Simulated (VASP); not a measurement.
Write the native input for VASP 6.6.1 that does the following.

```yaml
Task: single point
Functional: PBEsol
Potentials_or_basis: VASP PAW PBE potentials, release 64 (Zr_sv, Mo_sv, C)
Cutoff: 520 eV
k_mesh: 15 × 15 × 15
Occupations: gaussian, width 0.1 eV
Spin: no spin polarisation
Dipole_correction: no
Further_INCAR_settings: ALGO = Fast; EDIFF = 1e-06; NBANDS = 25
```

The structure of ZrMoC2 lies in POSCAR:

```
ZrMoC2
1.0
    1.5487936565      0.8941964345      5.2395364284
   -1.5487936565      0.8941964345      5.2395364284
    0.0000000000     -1.7883928690      5.2395364284
Zr Mo C
1 1 2
Direct
    0.5000000000      0.5000000000      0.5000000000
    0.0000000000      0.0000000000      0.0000000000
    0.2529484662      0.2529484662      0.2529484662
    0.7470515338      0.7470515338      0.7470515338
```

The cell comes from a database or a generator and needn't be the stable form of this composition.

The cell isn't the ideal one: strained and moved within the space group.

These files were run (other wordings do the same):

INCAR

```
PREC = Accurate ; ENCUT = 520
EDIFF = 1E-6 ; ISMEAR = 0
SIGMA = 0.1 ; LREAL = F
LASPH = T ; NELM = 100
ALGO = Fast ; ISIF = 2
LWAVE = F ; LCHARG = T
GGA = PS ; LELF = T
LVHAR = T ; NBANDS = 25
```

KPOINTS

```
Automatic mesh
0
Gamma
  15 15 15
```

Potentials or basis: VASP PAW PBE potentials, release 64 (Zr_sv, Mo_sv, C).

Command:

```sh
$ cat potpaw_PBE.64/Zr_sv/POTCAR potpaw_PBE.64/Mo_sv/POTCAR potpaw_PBE.64/C/POTCAR > POTCAR
$ mpirun -np 1 vasp_std > vasp.out
```

Results of the run:

The pressure is 11.0 GPa and the largest force is 0.803 eV/Å. The band gap on the k mesh is none (metal or under the smearing width).

Caveat: the PAW data sets were made with another functional, which shifts forces and pressure a little.

Run time: 13 min on 1 thread of Intel(R) Xeon(R) 6975P-C (Granite Rapids), on a shared host, peak memory 0.56 GiB.
